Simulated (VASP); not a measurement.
# NbCrP: structure and properties in VASP

How well does r2SCAN reproduce what experiment finds for NbCrP? The cell is relaxed first, and properties follow on it. The steps: relaxing cell and atoms (r2SCAN), second relaxation, single point with fields (r2SCAN), band structure (r2SCAN), density of states (r2SCAN) and field gradients at the nuclei (r2SCAN). The start is a computed cell from the Materials Project.

Main program and level: VASP 6.6.1; r2SCAN, spin-polarised from a ferromagnetic start; plane waves and PAW (Nb_sv, Cr_pv, P).

The experiments to compare with:

For NbCrP, orthorhombic TiNiSi-type (Sn-flux grown twinned crystal, 300 K), “First-order phase transition to a nonmagnetic ground state in nonsymmorphic NbCrP” (2020, arxiv:2011.03229) gives, by single-crystal x-ray diffraction: lattice constant a (a, Pnma setting) 6.2275 ± 0.0006 Å [twinned Sn-flux crystal, refined composition NbCr0.995P; room temperature]; lattice constant b (b, Pnma setting) 3.5255 ± 0.0003 Å [twinned Sn-flux crystal, refined composition NbCr0.995P; room temperature]; lattice constant c (c, Pnma setting) 7.3775 ± 0.0006 Å [twinned Sn-flux crystal, refined composition NbCr0.995P; room temperature].

This is a report of a sequence of runs, with most program output left out.

## Step 1: Set-up

Before any relaxation, the start is as follows. The structure is orthorhombic, space group Pnma (No. 62). Conventional cell: a = 6.288 Å, b = 3.536 Å, c = 7.421 Å, α = 90.00°, β = 90.00°, γ = 90.00°. Nearest to Nb lie 5 P at 2.61 to 2.71 Å and 4 Cr at 2.83 to 2.86 Å. Nearest to Cr lie 4 P at 2.33 to 2.42 Å and 2 Cr at 2.69 Å and 4 Nb at 2.83 to 2.86 Å. Nearest to P lie 4 Cr at 2.33 to 2.42 Å and 5 Nb at 2.61 to 2.71 Å. Farther neighbours are not listed.

Coordinates:

```xyz
12
Lattice="6.2885 0.0000 0.0000 0.0000 3.5361 0.0000 0.0000 0.0000 7.4214" Properties=species:S:1:pos:R:3 pbc="T T T"
Nb    3.3332    0.8840    6.1353
Nb    0.1890    0.8840    4.9968
Nb    6.0995    2.6521    2.4246
Nb    2.9552    2.6521    1.2861
Cr    2.2451    2.6521    4.1723
Cr    0.8991    0.8840    0.4617
Cr    5.3893    2.6521    6.9597
Cr    4.0433    0.8840    3.2490
P     1.6973    0.8840    2.7502
P     4.8415    0.8840    0.9605
P     4.5912    2.6521    4.6712
P     1.4469    2.6521    6.4609
```

## Step 2: Relaxing cell and atoms (r2SCAN)

Properties are meant for the cell that this level of theory prefers, so cell and atoms are relaxed first (ISIF = 3) until forces and stress are small; EDIFFG sets the threshold. r2SCAN adds the kinetic-energy density, costs more than a GGA and is run with LASPH.

The input, INCAR:

```
SYSTEM = NbCrP
PREC = Accurate
ENCUT = 400
EDIFF = 1E-06
NELM = 100
ISMEAR = 0
SIGMA = 0.05
LREAL = .FALSE.
ALGO = Normal
METAGGA = R2SCAN
LASPH = .TRUE.
NBANDS = 87
ISPIN = 2
MAGMOM = 0 0 0 0 3 3 3 3 0 0 0 0
LMAXMIX = 4
LORBIT = 11
LWAVE = .FALSE.
LCHARG = .FALSE.
KPAR = 8
IBRION = 2
NSW = 60
ISIF = 3
EDIFFG = -0.01
```

The input, POSCAR:

```
NbCrP
1.0
    6.2884547106      0.0000000000      0.0000000000
    0.0000000000      3.5360822200      0.0000000000
    0.0000000000      0.0000000000      7.4213666007
Nb Cr P
4 4 4
Direct
    0.5300557600      0.2500000000      0.8267057800
    0.0300557600      0.2500000000      0.6732942200
    0.9699442400      0.7500000000      0.3267057700
    0.4699442400      0.7500000000      0.1732942300
    0.3570215600      0.7500000000      0.5622066200
    0.1429784400      0.2500000000      0.0622066200
    0.8570215600      0.7500000000      0.9377933800
    0.6429784400      0.2500000000      0.4377933800
    0.2699073200      0.2500000000      0.3705804100
    0.7699073200      0.2500000000      0.1294195900
    0.7300926800      0.7500000000      0.6294195900
    0.2300926800      0.7500000000      0.8705804100
```

The input, KPOINTS:

```
Automatic mesh
0
Gamma
4 6 3
0 0 0
```

PAW data sets: Nb_sv, Cr_pv and P (PBE family, release 64).

The run is started by

```sh
> mpirun -np 8 vasp_std
```

Wall time 19 min (8 MPI ranks of AMD EPYC 7R43, shared host); peak memory 4 GiB; 2.4 h of CPU time.

The magnetic state follows from one typed start and may not be the lowest. The k-mesh is coarse for a metal. The PAW data sets were made with PBE, which is usual practice but a small mismatch for other functionals. The run keeps the 8 symmetry operations of its start, so it cannot find a distortion of lower symmetry.

Relaxation path:

| step | energy less that of the first step (eV) | largest force (eV/Å) | pressure (GPa) | volume (Å³) |
| --- | --- | --- | --- | --- |
| 1 | 0.0000 | 0.0893 | -2.20 | 165.03 |
| 2 | 0.0184 | 0.0535 | 3.78 | 160.56 |
| 3 | -0.0129 | 0.0520 | 0.05 | 163.25 |
| 4 | -0.0134 | 0.0182 | 0.03 | 163.29 |
| 5 | -0.0134 | 0.0203 | -0.05 | 163.30 |
| 6 | -0.0134 | 0.0199 | 0.02 | 163.30 |
| 7 | -0.0135 | 0.0154 | -0.02 | 163.35 |
| 8 | -0.0135 | 0.0129 | -0.08 | 163.40 |
| 9 | -0.0136 | 0.0037 | 0.06 | 163.26 |

| conventional cell, symmetrised | before | after | change |
| --- | --- | --- | --- |
| a (Å) | 6.288 | 6.266 | -0.4 % |
| b (Å) | 3.536 | 3.522 | -0.4 % |
| c (Å) | 7.421 | 7.397 | -0.3 % |
| volume (Å³/atom) | 13.75 | 13.61 | -1.1 % |

The relaxed structure:

```
Nb Cr P
1.0
     6.26577    0.00000    0.00000
     0.00000    3.52239    0.00000
     0.00000    0.00000    7.39740
Nb Cr P
4 4 4
Cartesian
  3.3255 0.8806 6.1170
  0.1927 0.8806 4.9791
  6.0731 2.6418 2.4183
  2.9402 2.6418 1.2804
  2.2370 2.6418 4.1606
  0.8959 0.8806 0.4619
  5.3698 2.6418 6.9355
  4.0288 0.8806 3.2368
  1.6845 0.8806 2.7406
  4.8174 0.8806 0.9581
  4.5813 2.6418 4.6568
  1.4484 2.6418 6.4393
```

Numbers from this step:

```yaml
electrons: 120
bands: 87
irreducible_k_points: 24
symmetry_operations: 8
free_energy_toten: -204.6486 eV
energy_at_zero_smearing: -204.6458 eV
fermi_energy: 12.14 eV
pressure: 0.06217 GPa
moment_of_the_cell_from_the_last_line_of_the_log: 7.604 μB
metallic: yes
scf_cycles_over_all_ionic_steps: 78
```

Spin moment in the PAW sphere by atom:

| atom | spin moment in the PAW sphere (μB) |
| --- | --- |
| Nb1 | -0.09 |
| Nb2 | -0.09 |
| Nb3 | -0.09 |
| Nb4 | -0.09 |
| Cr5 | 1.99 |
| Cr6 | 1.99 |
| Cr7 | 1.99 |
| Cr8 | 1.99 |
| P9 | -0.05 |
| P10 | -0.05 |
| P11 | -0.05 |
| P12 | -0.05 |

It ends with a largest force of 0.004 eV/Å and a pressure of 0.06 GPa.

## Step 3: Second relaxation

The basis stayed that of the start cell while the cell moved. A rerun from the cell reached resets it; the error of the finite cutoff stays.

INCAR is that of step 2.

The input, POSCAR:

```
NbCrP
1.0
    6.2657720832      0.0000000000      0.0000000000
    0.0000000000      3.5223933373      0.0000000000
    0.0000000000      0.0000000000      7.3974006555
Nb Cr P
4 4 4
Direct
    0.5307473135      0.2500000000      0.8269098916
    0.0307473135      0.2500000000      0.6730901084
    0.9692526865      0.7500000000      0.3269098816
    0.4692526865      0.7500000000      0.1730901184
    0.3570116080      0.7500000000      0.5624390798
    0.1429883920      0.2500000000      0.0624390798
    0.8570116080      0.7500000000      0.9375609202
    0.6429883920      0.2500000000      0.4375609202
    0.2688433390      0.2500000000      0.3704867947
    0.7688433390      0.2500000000      0.1295132053
    0.7311566610      0.7500000000      0.6295132053
    0.2311566610      0.7500000000      0.8704867947
```

KPOINTS is that of step 2.

The run is started by

```sh
> mpirun -np 8 vasp_std
```

The job ended after 4.2 min (8 MPI ranks; peak memory 3.6 GiB; 33 min of CPU time).

Little changed from the start: no atom moved by 0.005 Å and no cell edge by 0.1 %.

Numbers from this step:

| Quantity | Value |
| --- | --- |
| free energy (TOTEN) | -204.6417 eV |
| energy at zero smearing | -204.6389 eV |
| pressure | 0.06101 GPa |
| SCF cycles over all ionic steps | 19 |

It ends with a largest force of 0.004 eV/Å and a pressure of 0.06 GPa. The volume moved by under 0.01 %: the run met its threshold at the first step.

## Step 4: Single point with fields (r2SCAN)

A single point on the relaxed cell gives a clean self-consistent state, with density, ELF and potential written out.

INCAR: that of step 3 with these lines changed.

```diff
@@ -17,7 +17,5 @@
 LWAVE = .FALSE.
-LCHARG = .FALSE.
-KPAR = 8
-IBRION = 2
-NSW = 60
-ISIF = 3
-EDIFFG = -0.01
+LCHARG = .TRUE.
+ISIF = 2
+LELF = .TRUE.
+LVHAR = .TRUE.
```

POSCAR is that of step 3.

KPOINTS is that of step 3.

The run is started by

```sh
> mpirun -np 8 vasp_std
```

The job ended after 4 min (8 MPI ranks; peak memory 1.2 GiB; 32 min of CPU time).

With spin, VASP writes an ELF for each channel.

This step gave:

```
SCF cycles : 19
bands      : 88
pressure   : 0.06301 GPa
```

Valence electrons inside each PAW sphere by angular momentum. Sphere charges, by row:

| atom | s (e) | p (e) | d (e) | tot (e) |
| --- | --- | --- | --- | --- |
| Nb1 | 2.151 | 6.028 | 2.466 | 10.64 |
| Nb2 | 2.151 | 6.028 | 2.466 | 10.64 |
| Nb3 | 2.151 | 6.028 | 2.466 | 10.64 |
| Nb4 | 2.151 | 6.028 | 2.466 | 10.64 |
| Cr5 | 0.451 | 6.377 | 4.322 | 11.15 |
| Cr6 | 0.451 | 6.377 | 4.322 | 11.15 |
| Cr7 | 0.451 | 6.377 | 4.322 | 11.15 |
| Cr8 | 0.451 | 6.377 | 4.322 | 11.15 |
| P9 | 0.986 | 1.551 | 0 | 2.537 |
| P10 | 0.986 | 1.551 | 0 | 2.537 |
| P11 | 0.986 | 1.551 | 0 | 2.537 |
| P12 | 0.986 | 1.551 | 0 | 2.537 |

Spin density in the ac plane at fractional y = 0.250, with atoms of Nb and Cr and P within 0.2 Å of it.

Ten even steps from '0' (-0.1 e/Å³) to '9' (2.2 e/Å³), each cell a mean:
```
01110000000000000
00000000000000000
00000000000000000
00000000000000000
00000000000000000
00000000000000000
00000000000000000
00000000000000000
00000000000000000
00000000013310000
00000000027841000
00000000027841000
00000000012310000
00000000000000000
00000000000000000
00000000000000000
00110000000000000
13641000000000000
15972000000000000
03641000000000000
```
Columns run along a (6.3 Å), rows up along c (7.4 Å). Atoms in or near the plane, at fractional coordinates: Nb at (0.53, 0.83), Nb at (0.03, 0.67), Cr at (0.14, 0.06), Cr at (0.64, 0.44), P at (0.27, 0.37), P at (0.77, 0.13).

ELF of down spins in the ac plane at fractional y = 0.250, with atoms of Nb and Cr and P within 0.2 Å of it. It is the smooth field of the valence electrons, not physical close to the nuclei.

Ten even steps from '_' (0.02) to '@' (0.76), each cell a mean:
```
....::::..::--------::--**####**==
==::....::--::++%%%%**----++++++**
==--::----::::%%@@%%%%++::==**++==
----::::::..::%%%%%%@@**::==++::::
##%%++::::::::**%%%%%%==::--::::**
%%@@%%--::==::::==**==::::::..++%%
%%%%%%----**++--::::::::--::..++@@
@@%%**::--++****++==::::::--::==%%
**++::--++****++==........::----++
::..--##@@@@%%**::::------..--==::
--==##@@@@@@@@##..--..__--..::++==
==**@@%%==**@@%%..--..__--..::++++
==##@@##::--%%%%::..==--::..==++==
==##@@@@####@@%%==......::++##**==
==**%%@@@@@@@@##====++**%%@@@@##++
--::::--**%%##++==++%%@@@@%%@@@@**
..::::::..==++==--++%%@@++--**@@**
..--::--::..==++==++%%%%==::**@@++
..::__..--..==++====##@@%%##@@@@==
..--::--::..====::::==##@@@@@@%%--
```
Columns run along a (6.3 Å), rows up along c (7.4 Å). Atoms in or near the plane, at fractional coordinates: Nb at (0.53, 0.83), Nb at (0.03, 0.67), Cr at (0.14, 0.06), Cr at (0.64, 0.44), P at (0.27, 0.37), P at (0.77, 0.13).

Electrostatic potential energy in the ac plane at fractional y = 0.250, with atoms of Nb and Cr and P within 0.2 Å of it. With pseudopotentials it is smooth inside the atoms' cores, unlike the true potential.

Values in eV, 11 rows by 16 columns, each cell a mean:
```
 -2 -11 -17 -12  -3  -1  -6 -21 -33 -29 -13  -3  -1   1   2   1
 -4  -4  -2   0   0  -3 -26 -61 -74 -70 -45  -9   0   2   1  -2
-51 -46 -23  -4   0  -2 -16 -46 -61 -56 -31  -6   0  -1 -12 -36
-76 -72 -47 -10   0   1   0  -5  -9  -8  -3   0   0  -3 -28 -63
-45 -40 -20  -4   0   1   2   1  -1  -6 -10  -7  -2  -2 -10 -31
 -2  -3  -5 -13 -21 -14  -3  -2 -16 -41 -51 -42 -18  -1   1  -1
  1  -2 -17 -65 -76 -67 -22  -5 -18 -43 -53 -44 -19  -1   1   2
  1  -1 -10 -43 -59 -46 -13  -2  -2  -8 -13 -11  -4  -1   0   1
 -1  -4  -8  -7  -5  -3   0   1   1   0  -7 -31 -46 -33  -9  -1
-14 -37 -47 -38 -15  -1   1   1   1  -2 -19 -68 -77 -71 -24  -4
-19 -46 -57 -47 -21  -2   1   1   0  -1  -6 -23 -35 -24  -6  -3
```
Columns run along a (6.3 Å; values clipped at the 3rd and 97th percentile), rows up along c (7.4 Å). Atoms in or near the plane, at fractional coordinates: Nb at (0.53, 0.83), Nb at (0.03, 0.67), Cr at (0.14, 0.06), Cr at (0.64, 0.44), P at (0.27, 0.37), P at (0.77, 0.13).

In this run the pressure is 0.06 GPa, small enough to go on.

## Step 5: Band structure (r2SCAN)

Levels along the symmetry lines show where the bands peak and cross; KPOINTS_OPT computes them in the converged potential.

The input, INCAR:

```
SYSTEM = NbCrP
PREC = Accurate
ENCUT = 400
EDIFF = 1E-06
NELM = 100
ISMEAR = 0
SIGMA = 0.05
LREAL = .FALSE.
ALGO = Normal
METAGGA = R2SCAN
LASPH = .TRUE.
NBANDS = 101
ISPIN = 2
MAGMOM = -0.094 -0.094 -0.094 -0.094 1.986 1.986 1.986 1.986 -0.051 -0.051 -0.051 -0.051
LMAXMIX = 4
LORBIT = 11
LWAVE = .FALSE.
LCHARG = .FALSE.
KPAR = 8
```

POSCAR is that of step 4.

KPOINTS is that of step 4.

The input, KPOINTS_OPT:

```
Line mode
12
Line-mode
Reciprocal
  0.00000000   0.00000000   0.00000000 GAMMA
  0.00000000  -0.50000000   0.00000000 X

  0.00000000  -0.50000000   0.00000000 X
 -0.50000000  -0.50000000   0.00000000 S

 -0.50000000  -0.50000000   0.00000000 S
 -0.50000000   0.00000000   0.00000000 Y

 -0.50000000   0.00000000   0.00000000 Y
  0.00000000   0.00000000   0.00000000 GAMMA

  0.00000000   0.00000000   0.00000000 GAMMA
  0.00000000   0.00000000  -0.50000000 Z

  0.00000000   0.00000000  -0.50000000 Z
  0.00000000  -0.50000000  -0.50000000 U

  0.00000000  -0.50000000  -0.50000000 U
 -0.50000000  -0.50000000  -0.50000000 R

 -0.50000000  -0.50000000  -0.50000000 R
 -0.50000000   0.00000000  -0.50000000 T

 -0.50000000   0.00000000  -0.50000000 T
  0.00000000   0.00000000  -0.50000000 Z

 -0.50000000   0.00000000   0.00000000 Y
 -0.50000000   0.00000000  -0.50000000 T

  0.00000000  -0.50000000  -0.50000000 U
  0.00000000  -0.50000000   0.00000000 X

 -0.50000000  -0.50000000   0.00000000 S
 -0.50000000  -0.50000000  -0.50000000 R
```

The run is started by

```sh
> mpirun -np 8 vasp_std
```

Elapsed: 17 min, on 8 MPI ranks; peak memory 6.4 GiB; 2.2 h of CPU time.

Spin-orbit coupling is off here; it would split degenerate levels.

Numbers from this step:

```
SCF cycles : 20
bands      : 101
pressure   : 0.05664 GPa
```

Spin up. Electronic bands along the path, in eV, zero at the Fermi level; # counts the bands kept:

| point | #29 | #30 | #31 | #32 | #33 | #34 | #35 | #36 |
| --- | --- | --- | --- | --- | --- | --- | --- | --- |
| Γ | -0.61 | -0.54 | -0.25 | 0.20 | 0.37 | 0.63 | 0.83 | 0.90 |
| 0.45 of the way | -0.48 | -0.22 | -0.19 | 0.04 | 0.57 | 0.81 | 0.89 | 1.00 |
| X | -0.66 | -0.66 | -0.52 | -0.52 | 0.91 | 0.91 | 1.06 | 1.06 |
| 0.45 of the way | -0.67 | -0.67 | -0.47 | -0.47 | 1.10 | 1.10 | 1.11 | 1.11 |
| S | -0.48 | -0.48 | -0.48 | -0.48 | 1.34 | 1.34 | 1.34 | 1.34 |
| 0.45 of the way | -0.47 | -0.47 | -0.26 | -0.26 | 0.60 | 0.60 | 0.92 | 0.92 |
| Y | -0.62 | -0.62 | -0.29 | -0.29 | 0.36 | 0.36 | 0.66 | 0.66 |
| 0.45 of the way | -0.53 | -0.52 | -0.06 | -0.06 | 0.12 | 0.66 | 0.81 | 0.84 |
| Γ | -0.61 | -0.54 | -0.25 | 0.20 | 0.37 | 0.63 | 0.83 | 0.90 |
| 0.55 of the way | -0.20 | -0.13 | -0.11 | -0.04 | 0.14 | 0.54 | 0.92 | 0.97 |
| Z | -0.14 | -0.14 | -0.03 | -0.03 | 0.24 | 0.24 | 0.99 | 0.99 |
| 0.45 of the way | -0.61 | -0.61 | -0.41 | -0.41 | 0.48 | 0.48 | 1.18 | 1.18 |
| U | -0.97 | -0.97 | -0.83 | -0.83 | 0.86 | 0.86 | 1.04 | 1.04 |
| 0.45 of the way | -0.76 | -0.76 | -0.69 | -0.69 | 0.94 | 0.94 | 0.99 | 0.99 |
| R | -0.48 | -0.48 | -0.48 | -0.48 | 0.99 | 0.99 | 0.99 | 0.99 |
| 0.45 of the way | -0.34 | -0.34 | -0.33 | -0.33 | 0.69 | 0.69 | 1.04 | 1.04 |
| T | -0.29 | -0.29 | -0.13 | -0.13 | 0.14 | 0.14 | 1.05 | 1.05 |
| 0.45 of the way | -0.25 | -0.25 | -0.09 | -0.09 | 0.04 | 0.04 | 1.18 | 1.18 |
| Z | -0.14 | -0.14 | -0.03 | -0.03 | 0.24 | 0.24 | 0.99 | 0.99 |
| jump to Y | -0.62 | -0.62 | -0.29 | -0.29 | 0.36 | 0.36 | 0.66 | 0.66 |
| 0.45 of the way | -0.39 | -0.39 | -0.19 | -0.19 | 0.23 | 0.23 | 0.91 | 0.91 |
| T | -0.29 | -0.29 | -0.13 | -0.13 | 0.14 | 0.14 | 1.05 | 1.05 |
| jump to U | -0.97 | -0.97 | -0.83 | -0.83 | 0.86 | 0.86 | 1.04 | 1.04 |
| 0.55 of the way | -0.79 | -0.79 | -0.68 | -0.68 | 0.95 | 0.95 | 1.07 | 1.07 |
| X | -0.66 | -0.66 | -0.52 | -0.52 | 0.91 | 0.91 | 1.06 | 1.06 |
| jump to S | -0.48 | -0.48 | -0.48 | -0.48 | 1.34 | 1.34 | 1.34 | 1.34 |

Of the projections kept (Nb, Cr, P), the largest for each band there; the rest of the weight can lie on other orbitals:

| point | #29 | #30 | #31 | #32 | #33 | #34 | #35 | #36 |
| --- | --- | --- | --- | --- | --- | --- | --- | --- |
| Γ | Cr 0.74 | Cr 0.75 | Cr 0.69 | Nb 0.69 | Cr 0.57 | Nb 0.58 | Cr 0.80 | Cr 0.47 |
| X | Cr 0.94 | Cr 0.94 | Cr 0.69 | Cr 0.69 | Nb 0.51 | Nb 0.51 | Nb 0.52 | Nb 0.52 |
| S | Cr 0.83 | Cr 0.83 | Cr 0.83 | Cr 0.83 | Cr 0.74 | Cr 0.74 | Cr 0.74 | Cr 0.74 |
| Y | Cr 0.77 | Cr 0.77 | Cr 0.51 | Cr 0.51 | Cr 0.69 | Cr 0.69 | Cr 0.57 | Cr 0.57 |
| Γ | Cr 0.74 | Cr 0.75 | Cr 0.69 | Nb 0.69 | Cr 0.57 | Nb 0.58 | Cr 0.80 | Cr 0.47 |
| Z | Nb 0.57 | Nb 0.57 | Cr 0.86 | Cr 0.86 | Cr 0.63 | Cr 0.63 | Cr 0.68 | Cr 0.68 |

Spin down. Electronic bands along the path, in eV, zero at the Fermi level; # counts the bands kept:

| point | #21 | #22 | #23 | #24 | #25 | #26 | #27 | #28 |
| --- | --- | --- | --- | --- | --- | --- | --- | --- |
| Γ | -1.20 | -0.36 | -0.15 | -0.15 | -0.12 | 0.01 | 0.59 | 0.76 |
| 0.45 of the way | -1.05 | -0.85 | -0.50 | -0.48 | -0.45 | -0.06 | 0.57 | 0.72 |
| X | -1.35 | -1.35 | -0.68 | -0.68 | 0.72 | 0.72 | 1.02 | 1.02 |
| 0.45 of the way | -1.33 | -1.33 | -0.70 | -0.70 | 0.92 | 0.92 | 1.20 | 1.20 |
| S | -1.05 | -1.05 | -1.05 | -1.05 | 1.31 | 1.31 | 1.31 | 1.31 |
| 0.45 of the way | -1.11 | -1.11 | -0.86 | -0.86 | 0.79 | 0.79 | 0.90 | 0.90 |
| Y | -1.20 | -1.20 | -0.35 | -0.35 | 0.47 | 0.47 | 0.47 | 0.47 |
| 0.45 of the way | -1.13 | -0.86 | -0.40 | -0.10 | 0.14 | 0.18 | 0.37 | 0.56 |
| Γ | -1.20 | -0.36 | -0.15 | -0.15 | -0.12 | 0.01 | 0.59 | 0.76 |
| 0.55 of the way | -1.03 | -0.59 | -0.45 | -0.42 | 0.01 | 0.06 | 0.31 | 0.33 |
| Z | -1.02 | -1.02 | -0.71 | -0.71 | 0.18 | 0.18 | 0.21 | 0.21 |
| 0.45 of the way | -0.82 | -0.82 | -0.17 | -0.17 | 0.33 | 0.33 | 0.57 | 0.57 |
| U | -0.51 | -0.51 | -0.36 | -0.36 | -0.18 | -0.18 | 0.40 | 0.40 |
| 0.45 of the way | -0.86 | -0.86 | -0.69 | -0.69 | 0.31 | 0.31 | 0.96 | 0.96 |
| R | -0.99 | -0.99 | -0.99 | -0.99 | 1.08 | 1.08 | 1.08 | 1.08 |
| 0.45 of the way | -0.80 | -0.80 | -0.59 | -0.59 | 0.55 | 0.55 | 0.83 | 0.83 |
| T | -1.11 | -1.11 | -0.58 | -0.58 | 0.58 | 0.58 | 0.63 | 0.63 |
| 0.45 of the way | -0.85 | -0.85 | -0.61 | -0.61 | 0.23 | 0.23 | 0.52 | 0.52 |
| Z | -1.02 | -1.02 | -0.71 | -0.71 | 0.18 | 0.18 | 0.21 | 0.21 |
| jump to Y | -1.20 | -1.20 | -0.35 | -0.35 | 0.47 | 0.47 | 0.47 | 0.47 |
| 0.45 of the way | -1.09 | -1.09 | -0.45 | -0.45 | 0.32 | 0.32 | 0.80 | 0.80 |
| T | -1.11 | -1.11 | -0.58 | -0.58 | 0.58 | 0.58 | 0.63 | 0.63 |
| jump to U | -0.51 | -0.51 | -0.36 | -0.36 | -0.18 | -0.18 | 0.40 | 0.40 |
| 0.55 of the way | -1.03 | -1.03 | -0.56 | -0.56 | 0.28 | 0.28 | 0.92 | 0.92 |
| X | -1.35 | -1.35 | -0.68 | -0.68 | 0.72 | 0.72 | 1.02 | 1.02 |
| jump to S | -1.05 | -1.05 | -1.05 | -1.05 | 1.31 | 1.31 | 1.31 | 1.31 |

Of the projections kept (Nb, Cr, P), the largest for each band there; the rest of the weight can lie on other orbitals:

| point | #21 | #22 | #23 | #24 | #25 | #26 | #27 | #28 |
| --- | --- | --- | --- | --- | --- | --- | --- | --- |
| Γ | Nb 0.72 | Nb 0.70 | Cr 0.73 | Cr 0.71 | Cr 0.86 | Cr 0.74 | Cr 0.68 | Nb 0.71 |
| X | Cr 0.57 | Cr 0.57 | Cr 0.85 | Cr 0.85 | Cr 0.57 | Cr 0.57 | Cr 0.83 | Cr 0.83 |
| S | Cr 0.76 | Cr 0.76 | Cr 0.76 | Cr 0.76 | Cr 0.74 | Cr 0.74 | Cr 0.74 | Cr 0.74 |
| Y | Nb 0.58 | Nb 0.58 | Cr 0.85 | Cr 0.85 | Nb 0.56 | Nb 0.56 | Nb 0.46 | Nb 0.46 |
| Γ | Nb 0.72 | Nb 0.70 | Cr 0.73 | Cr 0.71 | Cr 0.86 | Cr 0.74 | Cr 0.68 | Nb 0.71 |
| Z | Cr 0.51 | Cr 0.51 | Cr 0.76 | Cr 0.76 | Nb 0.76 | Nb 0.76 | Cr 0.75 | Cr 0.75 |

There is no gap at this level.

(Part 1 of 2 ends here.)

[Lines on the potential files, build, host, timing and source positions are cut from VASP's logs without a mark.]

[Logs are printed without paths, hosts, clocks, repeated set-up lines and the standing remarks that a program may print on its own settings, such as how far it seeks lower states.]

[Hosts, paths, dates, database ids (printed as entryN), source tags and the programs' standing remarks are cut or masked in the printed files.]

[A measured line is paired with the nearest computed mode of its activity, which favours agreement.]

[In band tables of VASP the shares of atoms and orbitals are scaled to a sum of 1 inside the atoms' spheres.]
